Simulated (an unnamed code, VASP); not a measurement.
# HfSi2 in two plane-wave programs, part 2 of 2

Aim: how closely do two programs agree when they are given the same cell, functional and k mesh? The cell is taken from a series of runs on this material, whose earlier steps may have relaxed, scaled, displaced or heated it; both programs get it as it stands.

VASP 6.6.1 and the unnamed code.

So far: The structure; VASP: relaxation of cell and atoms, PBE.

**3. The unnamed code: relaxation of cell and atoms, PBE**

Level of this step: the unnamed code beside VASP: Kohn-Sham DFT, plane waves, PBE (unnamed code).

The unnamed code runs on its default PAW (the set named soft_2) files.

The same cell, functional, mesh and smearing now go to the unnamed code, which takes its cutoff from its data sets.

The input, input.yaml:

```yaml
crystal:
  lattice:
    - [1.836, -7.285, 0.0]
    - [1.836, 7.285, 0.0]
    - [0.0, 0.0, 3.641]
  atoms:
    - { symbol: Hf, position: [0.894, 0.106, 0.25] }
    - { symbol: Hf, position: [0.106, 0.894, 0.75] }
    - { symbol: Si, position: [0.559, 0.441, 0.25] }
    - { symbol: Si, position: [0.441, 0.559, 0.75] }
    - { symbol: Si, position: [0.25, 0.75, 0.25] }
    - { symbol: Si, position: [0.75, 0.25, 0.75] }
kpoints:
  mp_grid: { grid: [8, 8, 8] }
hamiltonian:
  xc: pbe
scf:
  occupations: { method: gaussian, width: 0.1 }
output:
  forces: true
  stress: true
  eigenvalues: true
relax:
  adjacent_minimum: "off"
  f_tol: 0.005
  max_steps: 60
  cell: { stress_tol: 0.03 }
```

Run with:

```console
$ dft run input.yaml --threads 4 --pin off --max-ram 16384MiB --backend cpu --events-out ev --progress --plain --runs-dir out
```

Numbers of over 12 decimals in the logs are rounded to 6 here.

The program printed:

```text
basis.fft_grid_basis auto: the FFT boxes are laid along the combinations [[1, 1, 0], [0, 1, 0], [0, 0, 1]] of the cell's own vectors, 3.672, 7.513 and 3.641 Å long. The dense box has 25×54×25 points. Along the cell's own vectors, as sized, it would have 54×54×25, 2.16 times as many. Of the 8 symmetry operations that the crystal satisfies within crystal.symmetry.tolerance (time reversal apart; of a slab, those that ke [...]
Engine: dft, aarch64-unknown-linux-gnu
Pseudopotentials: kind: paw
Pseudopotential: Hf, paw, valence charge 26, recommended cutoff 420 eV (normal), Hf.paw
Pseudopotential: Si, paw, valence charge 4, recommended cutoff 420 eV (normal), Si.paw
Functional definition: PBE
  parameter kappa = 0.804
  parameter beta = 0.066725
  exchange = pbe_x(kappa = kappa, mu = beta*pi^2/3)
  correlation = pbe_c(beta = beta)
Crystal: 6 atoms, lattice volume = 97.399 Å³
Basis set: ecut = 420 eV, 1915 PW (Γ), FFT grids on a1+a2, a2, a3, exchange–correlation on 50×108×50 points (8 copies of the dense FFT grid, shifted against one another)
Bands: 41, of which v1, the nominal top of the filled ones, is band 34 counted from 1 (33 counted from 0)
Symmetry: 8 space group operations
Space group: Cmcm (ITA 63), of the structure as read, at distance tolerance 4.6e-5 Å
k-points: 105 of 512
Non-local potential: Hf, projectors of the file, l = 0: 3, l = 1: 2, l = 2: 2, l = 3: 3
Non-local potential: Si, projectors of the file, l = 0: 2, l = 1: 2, l = 2: 2
PAW form: soft (Blöchl's): semilocal exchange-correlation on the pseudo side does not see the compensation charge
PAW one-centre angular grid: Hf, 590 points (default); XC on 64 Gauss nodes
PAW one-centre angular grid: Si, 110 points (default); XC on 64 Gauss nodes
Initial density: superposition of atomic densities (neutral atoms: chi_scale 0, normalization atom), corrected by the library's trained network
Initial wavefunctions: pseudopotential atomic-orbital guess
Functional: x = pbe(κ = 0.804, μ = 0.219515), c = pbe(β = 0.066725)
SCF iter   1: F=—  HF=-33989.285490 eV  |F-HF|=—  |Δ(HF+E_count)|=         —  Δρ=2.89e-3  dr2=2.62e-2  ethr=1.77e-3  ⟨swp⟩=6.4  Hψ=16757  notcnv=0
preconditioner: auto → Kerker (q_TF=auto, 2.570 Å⁻¹)  [metal: Δε(μ)=0.016 eV  Ē_g=10.965 eV  σ=0.100 eV  W_gap=0.09  n_scr=30 (ndim 8)  ℏωp=27.1 eV  f_vac=0.000  D(μ)=1.69/eV (n_scr^D=10)]
SCF iter   2: F=—  HF=-33989.285269 eV  |F-HF|=—  |Δ(HF+E_count)|=   2.20e-4  Δρ=1.73e-3  dr2=1.11e-2  ethr=3.86e-5  ⟨swp⟩=1.8  Hψ=5347  notcnv=0
SCF iter   3: F=—  HF=-33989.284638 eV  |F-HF|=—  |Δ(HF+E_count)|=   6.31e-4  Δρ=3.25e-4  dr2=3.59e-4  ethr=1.63e-5  ⟨swp⟩=2.3  Hψ=5632  notcnv=0
SCF iter   4: F=—  HF=-33989.284473 eV  |F-HF|=—  |Δ(HF+E_count)|=   1.66e-4  Δρ=2.86e-4  dr2=1.52e-4  ethr=5.28e-7  ⟨swp⟩=2.0  Hψ=7699  notcnv=0
SCF iter   5: F=—  HF=-33989.284427 eV  |F-HF|=—  |Δ(HF+E_count)|=   4.55e-5  Δρ=9.74e-5  dr2=2.48e-5  ethr=2.23e-7  ⟨swp⟩=2.0  Hψ=6833  notcnv=0
SCF iter   6: F=—  HF=-33989.284390 eV  |F-HF|=—  |Δ(HF+E_count)|=   3.72e-5  Δρ=2.94e-5  dr2=1.54e-6  ethr=3.64e-8  ⟨swp⟩=2.0  Hψ=5034  notcnv=0
SCF iter   7: F=-33989.284390 eV  HF=-33989.284390 eV  |F-HF|=1.38e-8  |Δ(HF+E_count)|=   1.87e-7  Δρ=6.34e-6  dr2=5.47e-8  ethr=1.47e-10  ⟨swp⟩=7.8  Hψ=22024  notcnv=0
SCF 1 converged in 7 iterations: F = -33989.284390 eV  dr2 = 5.47e-8
  greatest PAW one-centre occupation: 0.998 electrons in one spin orbital (limit 2), on the Hf atom at site 1 (counted from 0), in its partial waves of l = 0
relax step   1: F+E_penalty+E_count = -33989.28439004 eV  Δ(F+E_penalty+E_count) = +0.000e0 eV  max|allowed force component| = 6.400e-1 eV/Å  Δτ_max = 0.0000 Å  P = +1.171 GPa  Ω = 97.399 Å³  (7 SCF iters, dr2 threshold 1.00e-7 eV, accepted)
[...]
relax step   5: F+E_penalty+E_count = -33989.33700728 eV  Δ(F+E_penalty+E_count) = -4.304e-4 eV  max|allowed force component| = 5.878e-3 eV/Å  Δτ_max = 0.0033 Å  P = -0.022 GPa  Ω = 98.374 Å³  energy of the carried Pulay correction = -2.158e-4 eV  (4 SCF iters, dr2 threshold 2.85e-7 eV, accepted)
[...]
relax step   6: F+E_penalty+E_count = -33989.33702042 eV  Δ(F+E_penalty+E_count) = -1.314e-5 eV  max|allowed force component| = 8.658e-4 eV/Å  Δτ_max = 0.0005 Å  P = +0.005 GPa  Ω = 98.345 Å³  energy of the carried Pulay correction = -2.096e-4 eV  (6 SCF iters, dr2 threshold 2.85e-9 eV, accepted)
[...]
relax step   7: F+E_penalty+E_count = -33989.33723120 eV  Δ(F+E_penalty+E_count) = -2.108e-4 eV  max|allowed force component| = 8.750e-4 eV/Å  Δτ_max = 0.0000 Å  P = +0.007 GPa  Ω = 98.345 Å³  stress off target by 8.86e-3 GPa  SCF on the basis re-selected at this cell (its energy is not comparable with the rows above)  (6 SCF iters)
basis re-selected at this cell: Δ(F+E_penalty+E_count) = -2.108e-4 eV, ΔP = +0.002 GPa vs the last step (what re-selecting the basis moved, of the pressure what is left beyond the Pulay correction that the steps carried, after the strain that the cell walked since its last selection, with what the two solves' SCF thresholds leave and, on support functions, any second-order correction that the steps lacked; it is no m [...]
SCF converged after 6 iterations
Free energy (F): -33989.337231 eV
Harris-Foulkes:  -33989.337231 eV  (|F-HF|=7.28e-12)
Internal energy: -33989.329477 eV  (E = F + TS)
E sigma→0 (E₀):  -33989.333354 eV
Entropy (-TS):   -0.007754 eV (-1.292 meV/atom)
Fermi energy:    15.509051 eV
--- Per-component energies (eV) ---
  E_band       = -21.467120
  E_kinetic    = 1016.386580
  E_local      = -13127.612569  (includes V_loc(G=0)·N_el)
  E_nonlocal   = -2386.741933
  E_hartree    = 6181.657439
  E_xc         = -825.459128
  E_vxc        = -726.095796  (∫ρ·V_xc dr)
  E_paw        = -15904.719691  (= ΣΔE_a)
  E_vpaw       = 2839.281722  (= ΣTr[D̂ρ^β])
  E_aug_tail   = 0.000023  (compensation charges beyond the density's cutoff)
  E_ewald      = -8942.840198
  E_smearing   = -0.007754  (= −TS)
  E_closure    = -0.000000  (closes the sum)
  Σ components = -33989.337231   (vs F -33989.337231, Δ=0.00e0)
--- Forces (eV/Å), atoms counted from 1 ---
  atom   1  Hf    -0.00000000    -0.00054792     0.00000000
  atom   2  Hf     0.00000000     0.00054792     0.00000000
  atom   3  Si    -0.00000000    -0.00087505     0.00000000
  atom   4  Si     0.00000000     0.00087505     0.00000000
  atom   5  Si     0.00000000    -0.00008403     0.00000000
  atom   6  Si    -0.00000000     0.00008403     0.00000000
  max |Σ_I F_I| component: 3.47e-18 eV/Å
--- Stress (GPa, compression-positive) ---
        0.008857      -0.000000       0.000000
       -0.000000       0.008364       0.000000
        0.000000       0.000000       0.004987
  P = ⅓ Tr σ = 0.0074 GPa (0.074 kbar)
--- Band table (eV; the first three rows and the last of 105) ---
  k-point 0: bands = [... 30 lower, 12.9202, 12.9548, 12.9804, 15.3925, 16.6672, 16.8047, 17.1097, 17.3411, ... 3 higher]
  k-point 1: bands = [... 30 lower, 12.9834, 13.1080, 13.7428, 15.9024, 16.0621, 16.2962, 16.6145, 17.3108, ... 3 higher]
  k-point 2: bands = [... 30 lower, 13.0836, 13.2991, 14.6877, 15.0124, 15.4944, 16.1818, 16.7532, 17.1366, ... 3 higher]
  k-point 104: bands = [... 30 lower, 13.2105, 13.2105, 14.5497, 14.5497, 15.5167, 15.5167, 17.9225, 17.9225, ... 3 higher]
--- Relaxed structure (6 steps of the walk, 6 accepted, 1 SCFs on fresh bases) ---
  F+E_penalty+E_count = -33989.33723120 eV   max|allowed force component| = 8.750e-4 eV/Å   (the final SCF, on the basis selected at the relaxed cell)
  cell:  # Å, volume = 98.3454 Å³
    - [1.836525, -7.303357, 0.0]
    - [1.836525, 7.303357, 0.0]
    - [0.0, 0.0, 3.666103]
  atoms:
    - { symbol: Hf, position: [0.894493, 0.105507, 0.250000] }
    - { symbol: Hf, position: [0.105507, 0.894493, 0.75] }
    - { symbol: Si, position: [0.554108, 0.445892, 0.250000] }
    - { symbol: Si, position: [0.445892, 0.554108, 0.75] }
    - { symbol: Si, position: [0.250023, 0.749977, 0.250000] }
    - { symbol: Si, position: [0.749977, 0.250023, 0.75] }
```

Wall time 52 s (4 threads of Arm Neoverse V1, shared host); peak memory 0.65 GiB.

Reading the cycles: dr2 is the Hartree energy of the density residual (eV), the measure of convergence; HF is the Harris–Foulkes estimate of the energy, which meets the free energy F at convergence.

**4. Comparison**

Known differences besides the potentials themselves: the data sets hold 68 valence electrons in the unnamed code (on its default PAW (the set named soft_2) files) and 36 in VASP; the cutoff is 420 eV in the unnamed code and 500 eV in VASP; the unnamed code adds a Pulay correction to the stress that steers its cell, VASP none. Total energies have different zeros and are not compared.

The two programs side by side:

| quantity | unnamed code | VASP | difference |
| --- | --- | --- | --- |
| volume (Å³) | 98.35 | 98.35 | -0.01 % |
| edge a after relaxation, in the typed setting (Å) | 7.531 | 7.534 | -0.04 % |
| edge c after relaxation, in the typed setting (Å) | 3.666 | 3.665 | +0.03 % |

**5. Results**

| Property | Result |
| --- | --- |
| difference in edge a after relaxation, in the typed setting (relaxation of cell and atoms, PBE) | -0.040 % |

**Reading.** The difference in edge a after relaxation, in the typed setting is -0.040 % (relaxation of cell and atoms, PBE), within the 1.2 % picked in this series as the mark of a large difference, as far as the stopping tolerances let one tell. The data sets hold unlike numbers of valence electrons (68 in the unnamed code and 36 in VASP), so part of the differences may come from the potentials. 1 further pair of this series is not shown here. Such differences can come from data sets, numerical settings and the points named under the comparisons, not from the functional's error against experiment.

[Lines on the potential files, build, host, timing and source positions are cut from VASP's logs without a mark.]

[Logs are printed without paths, hosts, clocks, repeated set-up lines and the standing remarks that a program may print on its own settings, such as how far it seeks lower states.]

[Hosts, paths, dates, database ids (printed as entryN), source tags and the programs' standing remarks are cut or masked in the printed files.]

[VASP runs that did not converge can be left out without a line of their own.]
